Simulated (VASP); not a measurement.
# TePd (P6_3/mmc) in VASP: a series of runs

TePd is run at these levels: r2SCAN; tasks: single point, relaxation of shape and atoms at fixed volume.

Program: VASP 6.6.1. These are calculated values, not measurements. Logs are shortened: lines on timing, memory, paths and dates and some standing lists are left out, and cuts for length are marked.

### Step 1. The cell of the first run

It takes space group P6_3/mmc (No. 194, hexagonal). Conventional cell: a = 4.017 Å, b = 4.017 Å, c = 5.475 Å, α = 90.00°, β = 90.00°, γ = 120.00°. Within 3.6 Å of Te (site symmetry -6m2) lie 6 Pd at 2.69 Å and 6 Te at 3.59 Å. Within 3.6 Å of Pd (site symmetry -3m) lie 6 Te at 2.69 Å and 2 Pd at 2.74 Å.

### Step 2. Single point, r2SCAN (19.13 Å³/atom)

POSCAR

```
TePd
1.0
    4.0167513623      0.0000000000      0.0000000000
   -2.0083756812      3.4786087205      0.0000000000
    0.0000000000      0.0000000000      5.4750906866
Te Pd
2 2
Direct
    0.3333333333      0.6666666667      0.2500000000
    0.6666666667      0.3333333333      0.7500000000
    0.0000000000      0.0000000000      0.0000000000
    0.0000000000      0.0000000000      0.5000000000
```

INCAR.step1

```
SYSTEM = TePd
PREC = Accurate
ENCUT = 520
ISMEAR = 0
SIGMA = 0.1
LREAL = .False.
LASPH = .True.
NELM = 80
NBANDS = 24
GGA = PE
ALGO = Normal
EDIFF = 1E-4
LWAVE = .True.
LCHARG = .False.
```

INCAR.step2

```
SYSTEM = TePd
PREC = Accurate
ENCUT = 520
EDIFF = 1E-6
ISMEAR = 0
SIGMA = 0.1
LREAL = .False.
LASPH = .True.
NELM = 80
ALGO = Normal
ISIF = 2
LWAVE = .False.
LCHARG = .False.
METAGGA = R2SCAN
LMIXTAU = .True.
NBANDS = 24
ISTART = 1
```

KPOINTS

```
regular mesh
0
Gamma
  12 12 8
  0 0 0
```

Potentials or basis: VASP PAW PBE potentials, release 64 (Te, Pd).

On the command line:

```bash
$ cat potpaw_PBE.64/Te/POTCAR potpaw_PBE.64/Pd/POTCAR > POTCAR
$ cp INCAR.step1 INCAR
$ mpirun -np 1 vasp_std > vasp.out
$ cp INCAR.step2 INCAR
$ mpirun -np 1 vasp_std > vasp.out
```

OUTCAR:

```text
SYSTEM = TePd
   PREC = Accurate
   ENCUT = 520
   EDIFF = 1E-6
   ISMEAR = 0
   LREAL = .False.
   LASPH = .True.
   NELM = 80
   ISIF = 2
   METAGGA = R2SCAN
   ISTART = 1

 ion  position               nearest neighbor table
   1  0.333  0.667  0.250-   3 2.69   4 2.69   3 2.69   4 2.69   3 2.69   4 2.69   2 3.59   2 3.59
                             2 3.59   2 3.59   2 3.59   2 3.59
   2  0.667  0.333  0.750-   3 2.69   4 2.69   3 2.69   4 2.69   3 2.69   4 2.69   1 3.59   1 3.59
                             1 3.59   1 3.59   1 3.59   1 3.59
   3  0.000  0.000  0.000-   1 2.69   2 2.69   2 2.69   1 2.69   2 2.69   1 2.69   4 2.74   4 2.74

   4  0.000  0.000  0.500-   1 2.69   2 2.69   2 2.69   1 2.69   2 2.69   1 2.69   3 2.74   3 2.74

  LATTYP: Found a hexagonal cell.
 ALAT       =     4.0167513623
 C/A-ratio  =     1.3630643754

  Lattice vectors:

 A1 = (   4.0167513623,   0.0000000000,   0.0000000000)
 A2 = (  -2.0083756812,   3.4786087205,   0.0000000000)
 A3 = (   0.0000000000,   0.0000000000,   5.4750906866)

Analysis of symmetry for initial positions (statically):
=====================================================================
 Subroutine PRICEL returns:
 Original cell was already a primitive cell.

 Routine SETGRP: Setting up the symmetry group for a
 hexagonal supercell.

 Subroutine GETGRP returns: Found 24 space group operations
 (whereof 12 operations were pure point group operations)
 out of a pool of 24 trial point group operations.

The static configuration has the point symmetry D_3d.
 The point group associated with its full space group is D_6h.

Analysis of symmetry for dynamics (positions and initial velocities):
=====================================================================
 Subroutine PRICEL returns:
 Original cell was already a primitive cell.

 Routine SETGRP: Setting up the symmetry group for a
 hexagonal supercell.

 Subroutine GETGRP returns: Found 24 space group operations
 (whereof 12 operations were pure point group operations)
 out of a pool of 24 trial point group operations.

The dynamic configuration has the point symmetry D_3d.
 The point group associated with its full space group is D_6h.

 Subroutine INISYM returns: Found 24 space group operations
 (whereof 12 operations are pure point group operations),
 and found     1 'primitive' translations

----------------------------------------------------------------------------------------

                                     Primitive cell

[... 90 lines left out ...]
   LSORBIT =      F    spin-orbit coupling
   LASPH  =      T    aspherical Exc in radial PAW
   ENCUT  =  520.0 eV  38.22 Ry    6.18 a.u.   7.47  7.47 10.18*2*pi/ulx,y,z
   NELM   =     80;   NELMIN=  2; NELMDL=  0     # of ELM steps
   EDIFF  = 0.1E-05   stopping-criterion for ELM
   LREAL  =      F    real-space projection
   EDIFFG = 0.1E-04   stopping-criterion for IOM
   NSW    =      0    number of steps for IOM
   IBRION =     -1    ionic relax: 0-MD 1-quasi-New 2-CG
   NFREE  =      0    steps in history (QN), initial steepest desc. (CG)
   ISIF   =      2    stress and relaxation
   ISYM   =      2    0-nonsym 1-usesym 2-fastsym
   POTIM  = 0.5000    time-step for ionic-motion
   TEBEG  =    0.0;   TEEND  =   0.0 temperature during run
   PSTRESS=    0.0 pullay stress
   NELECT =      32.0000    total number of electrons
   NUPDOWN=      -1.0000    fix difference up-down
   EMIN   =  10.00;   EMAX   =-10.00  energy-range for DOS
   EFERMI =   0.00;   METHOD = LEGACY
   ISMEAR =     0;   SIGMA  =   0.10  broadening in eV -4-tet -1-fermi 0-gaus
   EFERMI_NEDOS =   21; number of points for ismear=-14 and -15
   IALGO  =     38    algorithm
   IMIX   =      4    mixing-type and parameters
     AMIX     =   0.40;   BMIX     =  1.00
     AMIX_MAG =   1.60;   BMIX_MAG =  1.00
  volume/ion in A,a.u.               =      19.13       129.06
  Fermi-wavevector in a.u.,A,eV,Ry     =   1.224337  2.313661 20.395139  1.499000
  Thomas-Fermi vector in A             =   2.359415
   LORBIT       =      0    0 simple, 1 ext, 2 COOP (PROOUT), +10 PAW based schemes
   METAGGA = R2SCAN    functional components
   LHFCALC =     F    Hartree Fock is set to
   AEXX    =    0.0000 exact exchange contribution
   IVDW    =     0    specifies the selected vdW correction
   LEPSILON=     F    determine dielectric tensor
   LRPA    =     F    only Hartree local field effects (RPA)
 non-spin polarized calculation
 Gauss-broadening in eV      SIGMA  =   0.10
  energy-cutoff  :      520.00
  volume of cell :       76.50
 maximum number of plane-waves:      2085
 NGX is ok and might be reduce to    30
   NGX = 15   NGY = 15   NGZ = 21

 number of electron      32.0000008 magnetization

 Free energy of the ion-electron system (eV)
  ---------------------------------------------------
  ext. energy  EPLUGINS =         0.00000000
  ---------------------------------------------------
  free energy    TOTEN  =       -97.62965431 eV

  energy without entropy =      -97.61745550  energy(sigma->0) =      -97.62355490

 E-fermi :  10.9109     XC(G=0): -12.3792

 val. band max:       10.8884985621   @ k =   0.2500   0.0833   0.3750
 cond. band min:      10.9160395385   @ k =   0.3333   0.2500   0.0000
 fundamental gap:      0.0275409764
 Fermi energy:        10.9108888881

 k-point     1 :       0.0000    0.0000    0.0000
  band No.  band energies     occupation
      1      -4.0836      2.00000
      2      -0.9958      2.00000
      3       3.1176      2.00000
      4       4.2843      2.00000
      5       4.2843      2.00000
      6       5.3795      2.00000
[... 637 lines left out ...]
     23      18.7718      0.00000
     24      20.0544      0.00000

 [... further k-points ...]
[... 5 lines left out ...]
  --------------------------------------------------------------------------------------
  -------------------------------------------------------------------------------------
  Total        9.0014357      9.0014357      9.0170876     -0.0000000      0.0000000     -0.0000000
  in kB      188.5169992    188.5169993    188.8447965     -0.0000000      0.0000000     -0.0000000
  external PRESSURE =     188.6262650 kB  Pullay stress =       0.0000000 kB

 VOLUME and BASIS-vectors are now :
 -----------------------------------------------------------------------------
  energy-cutoff  :      520.00
  volume of cell :       76.50
      direct lattice vectors                 reciprocal lattice vectors
     4.016751362  0.000000000  0.000000000     0.248957406  0.143735625  0.000000000
    -2.008375681  3.478608721  0.000000000     0.000000000  0.287471251  0.000000000
     0.000000000  0.000000000  5.475090687     0.000000000  0.000000000  0.182645377

 POSITION                                       TOTAL-FORCE (eV/Angst)
 -----------------------------------------------------------------------------------
     -0.00000      2.31907      1.36877        -0.000000      0.000000      0.000000
      2.00838      1.15954      4.10632         0.000000     -0.000000      0.000000
      0.00000      0.00000      0.00000        -0.000000     -0.000000      0.000000
      0.00000      0.00000      2.73755        -0.000000     -0.000000      0.000000
 -----------------------------------------------------------------------------------
    total drift:                               -0.000000      0.000000      0.000000

  FREE ENERGIE OF THE ION-ELECTRON SYSTEM (eV)
  ---------------------------------------------------
  free  energy   TOTEN  =       -97.6296543058 eV

  energy  without entropy=      -97.6174555029  energy(sigma->0) =      -97.62355490
```

OUTCAR.step1:

```text
SYSTEM = TePd
   PREC = Accurate
   ENCUT = 520
   ISMEAR = 0
   LREAL = .False.
   LASPH = .True.
   NELM = 80
[... 882 lines left out ...]
      2.00838      1.15954      4.10632        -0.000000     -0.000000      0.000000
      0.00000      0.00000      0.00000         0.000000      0.000000      0.000000
      0.00000      0.00000      2.73755        -0.000000      0.000000      0.000000
 -----------------------------------------------------------------------------------
    total drift:                               -0.000000      0.000000      0.000000

  FREE ENERGIE OF THE ION-ELECTRON SYSTEM (eV)
  ---------------------------------------------------
  free  energy   TOTEN  =       -17.5130632371 eV

  energy  without entropy=      -17.5002997305  energy(sigma->0) =      -17.50668148
```

OSZICAR.step1:

```text
N       E                     dE             d eps       ncg     rms          rms(c)
DAV:   1     0.179961339559E+03    0.17996E+03   -0.14121E+04  4560   0.119E+03
DAV:   2    -0.110465861620E+02   -0.19101E+03   -0.17879E+03  5344   0.254E+02
DAV:   3    -0.176680778004E+02   -0.66215E+01   -0.65356E+01  5672   0.477E+01
DAV:   4    -0.177511117300E+02   -0.83034E-01   -0.83020E-01  5336   0.563E+00
DAV:   5    -0.177531715811E+02   -0.20599E-02   -0.20598E-02  5752   0.882E-01    0.195E+01
DAV:   6    -0.175788836294E+02    0.17429E+00   -0.33497E-01  5024   0.546E+00    0.115E+01
DAV:   7    -0.175325975436E+02    0.46286E-01   -0.14015E-01  4840   0.335E+00    0.161E+00
DAV:   8    -0.175131174988E+02    0.19480E-01   -0.70447E-02  4880   0.274E+00    0.766E-01
DAV:   9    -0.175133245388E+02   -0.20704E-03   -0.30856E-03  5624   0.309E-01    0.513E-01
DAV:  10    -0.175131639083E+02    0.16063E-03   -0.22966E-03  4896   0.359E-01    0.144E-01
DAV:  11    -0.175130632434E+02    0.10066E-03   -0.17890E-04  3664   0.139E-01    0.130E-01
DAV:  12    -0.175130632371E+02    0.62964E-08   -0.31876E-05  2488   0.296E-02
   1 F= -.17513063E+02 E0= -.17506681E+02  d E =-.127635E-01
```

Run time: 19 min. Hardware: 1 thread of Intel Xeon 8259CL, shared host; peak memory 0.31 GiB.

What came out:

- Free energy: -97.6297 eV
- Pressure: 18.9 GPa
- Band gap on the k mesh: zero (bands 16 and 17 overlap by 1.55 eV)

Levels at points of the mesh, in eV from the Fermi level:
```csv
k point,band 14,band 15,band 16,band 17,band 18,band 19
"(0.00, 0.00, 0.00)",-1.41,-0.43,0.49,2.04,2.04,2.41
"(0.50, 0.00, 0.00)",-2.76,-2.73,-1.60,0.92,2.62,4.14
"(0.00, 0.00, 0.50)",-2.06,0.93,0.93,0.93,0.93,4.95
"(0.50, 0.00, 0.50)",-3.32,-0.68,-0.68,0.66,0.66,3.73
```

Caveat: the cell stands under pressure; the PAW data sets were made with another functional, which shifts forces and pressure a little; spin-orbit coupling is left out, which moves the levels of the heavy elements.

### Step 3. Single point, r2SCAN (19.78 Å³/atom)

This run uses another cell than the first one, of 19.78 Å³/atom.

POSCAR

```
TePd
1.0
    4.0618871780      0.0000000000      0.0000000000
   -2.0309435890      3.5176974835      0.0000000000
    0.0000000000      0.0000000000      5.5366137090
Te Pd
2 2
Direct
    0.3333333333      0.6666666667      0.2500000000
    0.6666666667      0.3333333333      0.7500000000
    0.0000000000      0.0000000000      0.0000000000
    0.0000000000      0.0000000000      0.5000000000
```

INCAR.step1

```
PREC = Accurate ; ENCUT = 520
ISMEAR = 0 ; SIGMA = 0.1
LREAL = F ; LASPH = T
NELM = 100 ; NBANDS = 24
GGA = PE ; ALGO = Normal
EDIFF = 1E-4 ; LWAVE = T
LCHARG = F
```

INCAR.step2

```
PREC = Accurate ; ENCUT = 520
EDIFF = 1E-6 ; ISMEAR = 0
SIGMA = 0.1 ; LREAL = F
LASPH = T ; NELM = 100
ALGO = Normal ; ISIF = 2
LWAVE = F ; LCHARG = F
METAGGA = R2SCAN ; LMIXTAU = T
NBANDS = 24 ; ISTART = 1
```

KPOINTS

```
Automatic mesh
0
Gamma
  12 12 8
```

Potentials or basis: VASP PAW PBE potentials, release 64 (Te, Pd).

On the command line:

```bash
$ cat potpaw_PBE.64/Te/POTCAR potpaw_PBE.64/Pd/POTCAR > POTCAR
$ cp INCAR.step1 INCAR
$ mpirun -np 1 vasp_std > vasp.out
$ cp INCAR.step2 INCAR
$ mpirun -np 1 vasp_std > vasp.out
```

OUTCAR:

```text
PREC = Accurate
   ENCUT = 520
   EDIFF = 1E-6
   ISMEAR = 0
   LREAL = F
   LASPH = T
   NELM = 100
   ISIF = 2
   METAGGA = R2SCAN
   ISTART = 1

 ion  position               nearest neighbor table
   1  0.333  0.667  0.250-   3 2.72   4 2.72   3 2.72   4 2.72   3 2.72   4 2.72   2 3.63   2 3.63
                             2 3.63   2 3.63   2 3.63   2 3.63
   2  0.667  0.333  0.750-   3 2.72   4 2.72   3 2.72   4 2.72   3 2.72   4 2.72   1 3.63   1 3.63
                             1 3.63   1 3.63   1 3.63   1 3.63
   3  0.000  0.000  0.000-   1 2.72   2 2.72   2 2.72   1 2.72   2 2.72   1 2.72   4 2.77   4 2.77
[... 854 lines left out ...]
  --------------------------------------------------------------------------------------
  -------------------------------------------------------------------------------------
  Total        6.2868855      6.2868855      6.3764370      0.0000000      0.0000000      0.0000000
  in kB      127.3255514    127.3255514    129.1391995      0.0000000      0.0000000      0.0000000
  external PRESSURE =     127.9301008 kB  Pullay stress =       0.0000000 kB

 VOLUME and BASIS-vectors are now :
 -----------------------------------------------------------------------------
  energy-cutoff  :      520.00
  volume of cell :       79.11
      direct lattice vectors                 reciprocal lattice vectors
     4.061887178  0.000000000  0.000000000     0.246190984  0.142138431  0.000000000
    -2.030943589  3.517697484  0.000000000     0.000000000  0.284276861  0.000000000
     0.000000000  0.000000000  5.536613709     0.000000000  0.000000000  0.180615815

 POSITION                                       TOTAL-FORCE (eV/Angst)
 -----------------------------------------------------------------------------------
     -0.00000      2.34513      1.38415        -0.000000     -0.000000      0.000000
      2.03094      1.17257      4.15246        -0.000000      0.000000      0.000000
      0.00000      0.00000      0.00000         0.000000      0.000000      0.000000
      0.00000      0.00000      2.76831         0.000000      0.000000      0.000000
 -----------------------------------------------------------------------------------
    total drift:                               -0.000000      0.000000     -0.000000

  FREE ENERGIE OF THE ION-ELECTRON SYSTEM (eV)
  ---------------------------------------------------
  free  energy   TOTEN  =       -97.8864078909 eV

  energy  without entropy=      -97.8738785898  energy(sigma->0) =      -97.88014324
```

Run time: 16 min. Hardware: 1 thread of Intel Xeon 8259CL, shared host; peak memory 0.32 GiB.

Results:

```
Free energy            : -97.8864 eV
Pressure               : 12.8 GPa
Band gap on the k mesh : zero (bands 16 and 17 overlap by 1.46 eV)
```

Stress tensor (GPa, compression positive):
```
12.73  0.00  0.00
 0.00 12.73  0.00
 0.00  0.00 12.91
```

Caveat: the cell stands under pressure; the PAW data sets were made with another functional, which shifts forces and pressure a little; spin-orbit coupling is left out, which moves the levels of the heavy elements.

(Continued in part 2 of 2.)
